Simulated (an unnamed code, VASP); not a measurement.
# Cross-check of Al2O3 (Corundum) between VASP and the unnamed code, part 2 of 2

One calculation is typed for both programs; each brings its own data sets. How far apart do they land? The structure shown comes from an earlier run, which isn't shown and may have moved the atoms alone.

VASP 6.6.1 and the unnamed code.

So far: Set-up; the unnamed code: elastic constants, PBE with D3(BJ).

## (3) VASP: elastic constants, PBE with D3(BJ)

Level of this step: PBE with D3(BJ); plane waves and PAW (Al, O) (VASP).

The same cell, functional and mesh now go to VASP, with its own data sets.

Lines of VASP's logs that name or quote its potential files are left out.

The input, INCAR:

```
SYSTEM = Al2O3
PREC = Accurate
ENCUT = 600
EDIFF = 1E-08
NELM = 120
ISMEAR = 0
SIGMA = 0.01
LREAL = .FALSE.
ALGO = Normal
GGA = PE
IVDW = 12
NBANDS = 34
LORBIT = 11
LWAVE = .FALSE.
LCHARG = .FALSE.
ISIF = 3
IBRION = 6
NFREE = 2
POTIM = 0.015
NSW = 1
LASPH = .TRUE.
GGA_COMPAT = .FALSE.
EFERMI = MIDGAP
KPAR = 2
```

The input, POSCAR:

```
Al2O3
1.0
    2.3894828222      1.3795685506      4.3451897712
   -2.3894828222      1.3795685506      4.3451897712
    0.0000000000     -2.7591371013      4.3451897712
Al O
4 6
Direct
    0.3520760360      0.3520760360      0.3520760360
    0.1479239640      0.1479239640      0.1479239640
    0.6479239640      0.6479239640      0.6479239640
    0.8520760360      0.8520760360      0.8520760360
    0.5563857489      0.9436142511      0.2500000000
    0.2500000000      0.5563857489      0.9436142511
    0.9436142511      0.2500000000      0.5563857489
    0.4436142511      0.0563857489      0.7500000000
    0.7500000000      0.4436142511      0.0563857489
    0.0563857489      0.7500000000      0.4436142511
```

The input, KPOINTS:

```
Automatic mesh
0
Gamma
6 6 6
0 0 0
```

Potentials, in the order of the species: Al and O (PBE family, release 64).

On the command line:

```sh
> mpirun -np 2 vasp_std
```

Numbers of over 12 decimals in the logs are rounded to 6 here.

The program printed:

```text
[banner, memory and clock lines left out]
running    2 mpi-ranks, on    1 nodes
 distrk:  each k-point on    1 cores,    2 groups
 distr:  one band on    1 cores,    1 groups

 POSCAR found type information on POSCAR AlO
 POSCAR found :  2 types and      10 ions
 LDA part: xc-table for (Slater+PW92), standard interpolation
 POSCAR, INCAR and KPOINTS ok, starting setup
 FFT: planning ... GRIDC
 FFT: planning ... GRID_SOFT
 FFT: planning ... GRID
 WAVECAR not read
 entering main loop
       N       E                     dE             d eps       ncg     rms          rms(c)
DAV:   1     0.256228930540E+03    0.25623E+03   -0.27735E+04  2176   0.151E+03
DAV:   2    -0.683362301807E+02   -0.32457E+03   -0.31275E+03  2778   0.307E+02
DAV:   3    -0.827064155935E+02   -0.14370E+02   -0.14321E+02  2796   0.665E+01
DAV:   4    -0.828223031332E+02   -0.11589E+00   -0.11582E+00  2752   0.684E+00
DAV:   5    -0.828237004259E+02   -0.13973E-02   -0.13971E-02  2730   0.758E-01    0.175E+01
DAV:   6    -0.747445940900E+02    0.80791E+01   -0.29685E+01  2640   0.293E+01    0.597E+00
DAV:   7    -0.747859287050E+02   -0.41335E-01   -0.85743E-01  2684   0.464E+00    0.328E+00
DAV:   8    -0.748036667412E+02   -0.17738E-01   -0.86285E-02  2624   0.231E+00    0.686E-01
DAV:   9    -0.748076717343E+02   -0.40050E-02   -0.21262E-02  2768   0.806E-01    0.312E-01
DAV:  10    -0.748083286851E+02   -0.65695E-03   -0.80935E-04  2490   0.174E-01    0.724E-02
DAV:  11    -0.748082882918E+02    0.40393E-04   -0.37882E-04  2718   0.111E-01    0.227E-02
DAV:  12    -0.748082910468E+02   -0.27550E-05   -0.22169E-05  2562   0.286E-02    0.581E-03
DAV:  13    -0.748082905264E+02    0.52036E-06   -0.36691E-06  2734   0.107E-02    0.122E-03
DAV:  14    -0.748082904166E+02    0.10981E-06   -0.17913E-07  2480   0.260E-03    0.668E-04
DAV:  15    -0.748082904860E+02   -0.69398E-07   -0.78962E-09  2002   0.615E-04    0.299E-04
DAV:  16    -0.748082905213E+02   -0.35293E-07   -0.10156E-09  1466   0.200E-04    0.495E-05
DAV:  17    -0.748082905200E+02    0.13315E-08   -0.54118E-10  1352   0.128E-04
   1 F= -.77149591E+02 E0= -.77149591E+02  d E =0.000000E+00
[... from here on, the cycles between the ionic steps are left out ...]
   2 F= -.77117275E+02 E0= -.77117275E+02  d E =0.000000E+00
   3 F= -.77121425E+02 E0= -.77121425E+02  d E =0.000000E+00
  15 F= -.77147402E+02 E0= -.77147402E+02  d E =0.000000E+00
  16 F= -.77147706E+02 E0= -.77147706E+02  d E =0.000000E+00
  17 F= -.77147432E+02 E0= -.77147432E+02  d E =0.000000E+00
  18 F= -.77147635E+02 E0= -.77147635E+02  d E =0.000000E+00
  19 F= -.77147578E+02 E0= -.77147578E+02  d E =0.000000E+00
  20 F= -.77147522E+02 E0= -.77147522E+02  d E =0.000000E+00
  21 F= -.77147522E+02 E0= -.77147522E+02  d E =0.000000E+00
  22 F= -.77147866E+02 E0= -.77147866E+02  d E =0.000000E+00
 Finite differences progress:
  Degree of freedom:  11/ 11
  Displacement:        1/  2
  Total:              21/ 22
 bond charge predicted
       N       E                     dE             d eps       ncg     rms          rms(c)
DAV:   1    -0.748064169119E+02    0.14935E-03   -0.30579E+00  7736   0.998E+00    0.256E-01
DAV:   2    -0.748073805581E+02   -0.96365E-03   -0.31984E-02  9756   0.105E+00    0.139E-01
DAV:   3    -0.748065350021E+02    0.84556E-03   -0.20840E-03  9720   0.323E-01    0.343E-02
DAV:   4    -0.748065661886E+02   -0.31186E-04   -0.42313E-04  9468   0.112E-01    0.213E-02
DAV:   5    -0.748065660426E+02    0.14591E-06   -0.77662E-06  9598   0.190E-02    0.878E-03
DAV:   6    -0.748065662224E+02   -0.17978E-06   -0.14166E-06  9358   0.942E-03    0.153E-03
DAV:   7    -0.748065662729E+02   -0.50427E-07   -0.28706E-07  9492   0.334E-03    0.874E-04
DAV:   8    -0.748065662690E+02    0.38617E-08   -0.40804E-08  8650   0.179E-03
  23 F= -.77147866E+02 E0= -.77147866E+02  d E =0.000000E+00
 Finite differences progress:
  Degree of freedom:  11/ 11
  Displacement:        2/  2
  Total:              22/ 22
```

From OUTCAR (step 3):

```text
ion  position               nearest neighbor table
   1  0.352  0.352  0.352-  10 1.86   9 1.86   8 1.86   5 1.98   7 1.98   6 1.98   2 2.66   3 2.80
                             3 2.80   3 2.80   2 3.23   2 3.23   2 3.23
   2  0.148  0.148  0.148-   9 1.86  10 1.86   8 1.86   5 1.98   6 1.98   7 1.98   1 2.66   4 2.80
                             4 2.80   4 2.80   1 3.23   1 3.23   1 3.23
   3  0.648  0.648  0.648-   7 1.86   6 1.86   5 1.86   8 1.98  10 1.98   9 1.98   4 2.66   1 2.80
                             1 2.80   1 2.80   4 3.23   4 3.23   4 3.23
   4  0.852  0.852  0.852-   6 1.86   7 1.86   5 1.86   8 1.98   9 1.98  10 1.98   3 2.66   2 2.80
                             2 2.80   2 2.80   3 3.23   3 3.23   3 3.23
   5  0.556  0.944  0.250-   3 1.86   4 1.86   1 1.98   2 1.98
   6  0.250  0.556  0.944-   4 1.86   3 1.86   2 1.98   1 1.98
   7  0.944  0.250  0.556-   3 1.86   4 1.86   1 1.98   2 1.98
   8  0.444  0.056  0.750-   1 1.86   2 1.86   3 1.98   4 1.98
   9  0.750  0.444  0.056-   2 1.86   1 1.86   4 1.98   3 1.98
  10  0.056  0.750  0.444-   1 1.86   2 1.86   3 1.98   4 1.98

  LATTYP: Found a trigonal (rhomboedric) cell.
 ALAT       =     5.1471848316
 COS(alpha) =     0.5689791354

 Subroutine GETGRP returns: Found 12 space group operations
 (whereof  6 operations were pure point group operations)

The static configuration has the point symmetry S_6 .
 The point group associated with its full space group is D_3d.

 Found     32 irreducible k-points:

   k-points           NKPTS =     32   k-points in BZ     NKDIM =     32   number of bands    NBANDS=     34

   dimension x,y,z NGX =    42 NGY =   42 NGZ =   42
   dimension x,y,z NGXF=    84 NGYF=   84 NGZF=   84

   ENCUT  =  600.0 eV  44.10 Ry    6.64 a.u.  10.28 10.28 10.28*2*pi/ulx,y,z

   NELECT =      48.0000    total number of electrons

 k-points in reciprocal lattice and weights: Automatic mesh
   0.00000000  0.00000000  0.00000000       0.005
   0.16666667 -0.00000000  0.00000000       0.028
   0.33333333  0.00000000  0.00000000       0.028
   0.50000000  0.00000000  0.00000000       0.014
   0.16666667  0.16666667  0.00000000       0.028
   0.33333333  0.16666667  0.00000000       0.056
   0.50000000  0.16666667  0.00000000       0.056
  -0.33333333  0.16666667  0.00000000       0.056
  -0.16666667  0.16666667  0.00000000       0.028
[...]
-0.33333333  0.50000000  0.33333333       0.028
   0.50000000  0.50000000  0.50000000       0.005

 Edisp (eV)   -2.34130

 average (electrostatic) potential at core
       1 -71.6353       2 -71.6095       3 -71.6344       4 -71.6107       5 -67.1604
       6 -67.1609       7 -67.1604       8 -67.1604       9 -67.1595      10 -67.1613

 E-fermi :   9.0574

 k-point     1 :       0.0000    0.0000    0.0000
  band No.  band energies     occupation
    ...
     20       5.5264      2.00000
     21       5.5364      2.00000
     22       5.9701      2.00000
     23       5.9740      2.00000
     24       6.0177      2.00000
     25      12.0971      0.00000
     26      15.0610      0.00000
     27      16.6204      0.00000
     28      17.4416      0.00000
     29      17.4547      0.00000
    ...

 k-point     2 :       0.1667   -0.0000    0.0000
  band No.  band energies     occupation
    ...
     20       5.1548      2.00000
     21       5.3443      2.00000
     22       5.6728      2.00000
     23       5.9365      2.00000
     24       5.9723      2.00000
     25      12.7291      0.00000
     26      15.5653      0.00000
     27      16.2044      0.00000
     28      17.1233      0.00000
     29      17.1683      0.00000
    ...

 k-point     3 :       0.3333    0.0000    0.0000
  band No.  band energies     occupation
    ...
     20       4.6642      2.00000
     21       5.1869      2.00000
     22       5.4750      2.00000
     23       5.7952      2.00000
     24       5.8409      2.00000
     25      14.0443      0.00000
[...]
0.000000 -0.000000  1.928273     0.000000    0.000000   -0.061926
      0.000000 -0.000000  8.446058     0.000000   -0.000000    0.061926
      0.000000 -0.000000 11.107296    -0.000000   -0.000000    0.061926
     -0.925276  1.379569  7.604082     0.000000    0.230345   -0.333244
     -0.732103 -1.491097  7.604082    -0.199484   -0.115172   -0.333244
      1.657379  0.111528  7.604082     0.199484   -0.115172   -0.333244
      0.925276 -1.379569  5.431487    -0.000000   -0.230345    0.333244
      0.732103  1.491097  5.431487     0.199484    0.115172    0.333244
     -1.657379 -0.111528  5.431487    -0.199484    0.115172    0.333244

   2 f  =   22.115746 THz   138.957329 2PiTHz  737.701872 cm-1    91.463334 meV
             X         Y         Z           dx          dy          dz
      0.000000 -0.000000  4.589512    -0.086642    0.072852    0.000000
      0.000000 -0.000000  1.928273     0.086644    0.072850    0.000000
      0.000000 -0.000000  8.446058     0.086642   -0.072852   -0.000000
      0.000000 -0.000000 11.107296    -0.086644   -0.072850   -0.000000
     -0.925276  1.379569  7.604082    -0.000003    0.410069   -0.336797
     -0.732103 -1.491097  7.604082     0.258183   -0.037106    0.168403
      1.657379  0.111528  7.604082    -0.258175   -0.037114    0.168394
      0.925276 -1.379569  5.431487     0.000003   -0.410069    0.336797
      0.732103  1.491097  5.431487    -0.258183    0.037106   -0.168403
     -1.657379 -0.111528  5.431487     0.258175    0.037114   -0.168394

   3 f  =   22.115746 THz   138.957329 2PiTHz  737.701872 cm-1    91.463334 meV
             X         Y         Z           dx          dy          dz
      0.000000 -0.000000  4.589512     0.072852    0.086642    0.000000
      0.000000 -0.000000  1.928273     0.072850   -0.086644   -0.000000
      0.000000 -0.000000  8.446058    -0.072852   -0.086642   -0.000000
      0.000000 -0.000000 11.107296    -0.072850    0.086644    0.000000
     -0.925276  1.379569  7.604082    -0.186170   -0.000006    0.000005
     -0.732103 -1.491097  7.604082     0.261005    0.258179    0.291672
      1.657379  0.111528  7.604082     0.261013   -0.258178   -0.291677
      0.925276 -1.379569  5.431487     0.186170    0.000006   -0.000005
      0.732103  1.491097  5.431487    -0.261005   -0.258179   -0.291672
     -1.657379 -0.111528  5.431487    -0.261013    0.258178    0.291677

   4 f  =   20.333208 THz   127.757316 2PiTHz  678.242824 cm-1    84.091355 meV
             X         Y         Z           dx          dy          dz
      0.000000 -0.000000  4.589512    -0.000000   -0.000000   -0.187594
      0.000000 -0.000000  1.928273    -0.000000    0.000000    0.187594
      0.000000 -0.000000  8.446058    -0.000000   -0.000000   -0.187594
      0.000000 -0.000000 11.107296    -0.000000    0.000000    0.187594
     -0.925276  1.379569  7.604082     0.378425    0.000000    0.000000
     -0.732103 -1.491097  7.604082    -0.189213    0.327726   -0.000000
      1.657379  0.111528  7.604082    -0.189213   -0.327726    0.000000
      0.925276 -1.379569  5.431487     0.378425    0.000000   -0.000000
      0.732103  1.491097  5.431487    -0.189213    0.327726   -0.000000
     -1.657379 -0.111528  5.431487    -0.189213   -0.327726    0.000000

   5 f  =   18.853901 THz   118.462555 2PiTHz  628.898450 cm-1    77.973435 meV
             X         Y         Z           dx          dy          dz
      0.000000 -0.000000  4.589512    -0.000000   -0.000000    0.088410
      0.000000 -0.000000  1.928273    -0.000000    0.000000   -0.088410
      0.000000 -0.000000  8.446058     0.000000    0.000000   -0.088410
      0.000000 -0.000000 11.107296     0.000000   -0.000000    0.088410
     -0.925276  1.379569  7.604082     0.401816    0.000000   -0.000000
     -0.732103 -1.491097  7.604082    -0.200908    0.347982   -0.000000
      1.657379  0.111528  7.604082    -0.200908   -0.347982    0.000000
      0.925276 -1.379569  5.431487    -0.401816    0.000000   -0.000000
      0.732103  1.491097  5.431487     0.200908   -0.347982    0.000000
     -1.657379 -0.111528  5.431487     0.200908    0.347982   -0.000000

   6 f  =   18.609906 THz   116.929485 2PiTHz  620.759630 cm-1    76.964350 meV
             X         Y         Z           dx          dy          dz
      0.000000 -0.000000  4.589512     0.103159   -0.090512    0.000000
      0.000000 -0.000000  1.928273    -0.103180   -0.090487    0.000000
      0.000000 -0.000000  8.446058     0.103159   -0.090512    0.000000
      0.000000 -0.000000 11.107296    -0.103180   -0.090487    0.000000
     -0.925276  1.379569  7.604082    -0.000036    0.462528   -0.028394
     -0.732103 -1.491097  7.604082     0.332706   -0.113641    0.014200
      1.657379  0.111528  7.604082    -0.332642   -0.113719    0.014194
      0.925276 -1.379569  5.431487    -0.000036    0.462528   -0.028394
      0.732103  1.491097  5.431487     0.332706   -0.113641    0.014200
     -1.657379 -0.111528  5.431487    -0.332642   -0.113719    0.014194

   7 f  =   18.609906 THz   116.929485 2PiTHz  620.759630 cm-1    76.964350 meV
             X         Y         Z           dx          dy          dz
      0.000000 -0.000000  4.589512    -0.090512   -0.103159    0.000000
      0.000000 -0.000000  1.928273    -0.090487    0.103180   -0.000000
      0.000000 -0.000000  8.446058    -0.090512   -0.103159    0.000000
      0.000000 -0.000000 11.107296    -0.090487    0.103180   -0.000000
     -0.925276  1.379569  7.604082    -0.305749   -0.000054    0.000003
     -0.732103 -1.491097  7.604082     0.270420    0.332687    0.024588
      1.657379  0.111528  7.604082     0.270498   -0.332661   -0.024591
      0.925276 -1.379569  5.431487    -0.305749   -0.000054    0.000003
      0.732103  1.491097  5.431487     0.270420    0.332687    0.024588
     -1.657379 -0.111528  5.431487     0.270498   -0.332661   -0.024591

   8 f  =   17.670448 THz   111.026701 2PiTHz  589.422707 cm-1    73.079069 meV
             X         Y         Z           dx          dy          dz
      0.000000 -0.000000  4.589512    -0.000000    0.000000   -0.463474
      0.000000 -0.000000  1.928273    -0.000000   -0.000000    0.463474
      0.000000 -0.000000  8.446058    -0.000000    0.000000   -0.463474
      0.000000 -0.000000 11.107296    -0.000000   -0.000000    0.463474
     -0.925276  1.379569  7.604082    -0.153170    0.000000   -0.000000
     -0.732103 -1.491097  7.604082     0.076585   -0.132649    0.000000
      1.657379  0.111528  7.604082     0.076585    0.132649   -0.000000
      0.925276 -1.379569  5.431487    -0.153170    0.000000   -0.000000
      0.732103  1.491097  5.431487     0.076585   -0.132649    0.000000
     -1.657379 -0.111528  5.431487     0.076585    0.132649   -0.000000

   9 f  =   17.200413 THz   108.073382 2PiTHz  573.744018 cm-1    71.135160 meV
             X         Y         Z           dx          dy          dz
      0.000000 -0.000000  4.589512     0.000000    0.000000   -0.173372
      0.000000 -0.000000  1.928273    -0.000000    0.000000   -0.173372
      0.000000 -0.000000  8.446058     0.000000    0.000000   -0.173372
      0.000000 -0.000000 11.107296    -0.000000    0.000000   -0.173372
     -0.925276  1.379569  7.604082     0.000000   -0.352285    0.150079
     -0.732103 -1.491097  7.604082     0.305088    0.176142    0.150079
      1.657379  0.111528  7.604082    -0.305088    0.176142    0.150079
      0.925276 -1.379569  5.431487    -0.000000   -0.352285    0.150079
      0.732103  1.491097  5.431487     0.305088    0.176142    0.150079
     -1.657379 -0.111528  5.431487    -0.305088    0.176142    0.150079
    [... 271 further lines ...]
      0.732103  1.491097  5.431487    -0.236010    0.150936   -0.000012
     -1.657379 -0.111528  5.431487    -0.235981    0.150891    0.000027

 ELASTIC MODULI CONTR FROM IONIC RELAXATION (kBar)
 Direction    XX          YY          ZZ          XY          YZ          ZX
 --------------------------------------------------------------------------------
 XX        -371.2546    162.5871    137.2474     -0.0000    124.5154      0.0000
 YY         162.5871   -371.2546    137.2474      0.0000   -124.5154     -0.0000
 ZZ         137.2474    137.2474   -197.8212      0.0000      0.0000     -0.0000
 XY          -0.0000      0.0000      0.0000   -266.9208      0.0000    124.5154
 YZ         124.5154   -124.5154      0.0000      0.0000   -148.8284     -0.0000
 ZX           0.0000     -0.0000     -0.0000    124.5154     -0.0000   -148.8284
 --------------------------------------------------------------------------------

 TOTAL ELASTIC MODULI (kBar)
 Direction    XX          YY          ZZ          XY          YZ          ZX
 --------------------------------------------------------------------------------
 XX        4644.7257   1516.5388   1122.8522     -0.0000    194.6201      0.0000
 YY        1516.5388   4644.7257   1122.8522      0.0000   -194.6201     -0.0000
 ZZ        1122.8522   1122.8522   4649.4159      0.0000     -0.0000     -0.0000
 XY          -0.0000      0.0000      0.0000   1564.0935      0.0000    194.6201
 YZ         194.6201   -194.6201     -0.0000      0.0000   1407.0303     -0.0000
 ZX           0.0000     -0.0000     -0.0000    194.6201     -0.0000   1407.0303
 --------------------------------------------------------------------------------

 total charge
# of ion       s       p       d       tot
------------------------------------------
    1        0.310   0.396   0.000   0.706
    2        0.310   0.396   0.000   0.706
    3        0.310   0.396   0.000   0.706
    4        0.310   0.396   0.000   0.706
    5        1.544   3.641   0.000   5.184
    6        1.544   3.641   0.000   5.184
    7        1.544   3.641   0.000   5.184
    8        1.544   3.641   0.000   5.184
    9        1.544   3.641   0.000   5.184
   10        1.544   3.641   0.000   5.184
--------------------------------------------------
tot         10.502  23.428   0.000  33.930
```

CONTCAR:

```
Al2O3
   1.00000000000000
     2.3894828222000002    1.3795685505999999    4.3451897712000003
    -2.3894828222000002    1.3795685505999999    4.3451897712000003
     0.0000000000000000   -2.7591371012999999    4.3451897712000003
  Al              O
     4     6
Direct
     0.3520760359999997    0.3520760359999997    0.3520760359999997
     0.1479239640000003    0.1479239640000003    0.1479239640000003
     0.6479239640000003    0.6479239640000003    0.6479239640000003
     0.8520760359999997    0.8520760359999997    0.8520760359999997
     0.5552350511713975    0.9424635533714002    0.2488493022714408
     0.2500000000000000    0.5563857488999986    0.9436142511000014
     0.9436142511000014    0.2500000000000000    0.5563857488999986
     0.4436142511000014    0.0563857488999986    0.7500000000000000
     0.7500000000000000    0.4436142511000014    0.0563857488999986
     0.0563857488999986    0.7500000000000000    0.4436142511000014
```

The last energy, forces, stress and levels in OUTCAR belong to the last displaced cell, not to the cell of POSCAR.

Levels, forces or a CONTCAR printed for this step are those of its last displaced cell, not of the structure at rest.

## (4) Side by side

Known differences besides the potentials themselves: fixed occupations in the unnamed code, narrow Gaussian smearing in VASP; the cutoff is 420 eV in the unnamed code and 600 eV in VASP; VASP takes each elastic constant from one size of strain, the unnamed code from those that its log lists. Total energies have different zeros and are not compared.

Compared:

```csv
quantity,unnamed code,VASP,difference
C11 (GPa),464.4,464.5,-0.03 %
C22 (GPa),464.4,464.5,-0.03 %
C33 (GPa),465.6,464.9,+0.15 %
C12 (GPa),153.0,151.7,+0.89 %
C13 (GPa),112.8,112.3,+0.44 %
C23 (GPa),112.8,112.3,+0.44 %
C44 (GPa),139.9,140.7,-0.56 %
C55 (GPa),139.9,140.7,-0.56 %
C66 (GPa),155.7,156.4,-0.47 %
```

## (5) Results

| Quantity | Value |
| --- | --- |
| difference in C12 (elastic constants, PBE with D3(BJ)) | 0.89 % |

**Reading.** The difference in C12 is 0.89 % (elastic constants, PBE with D3(BJ)), within the 5 % picked in this series as the mark of a large difference. Such differences can come from data sets, numerical settings and the points named under the comparisons, not from the functional's error against experiment.

[Lines on the potential files, build, host, timing and source positions are cut from VASP's logs without a mark.]

[Logs are printed without paths, hosts, clocks, repeated set-up lines and the standing remarks that a program may print on its own settings, such as how far it seeks lower states.]

[Hosts, paths, dates, database ids (printed as entryN), source tags and the programs' standing remarks are cut or masked in the printed files.]

[VASP runs that did not converge can be left out without a line of their own.]
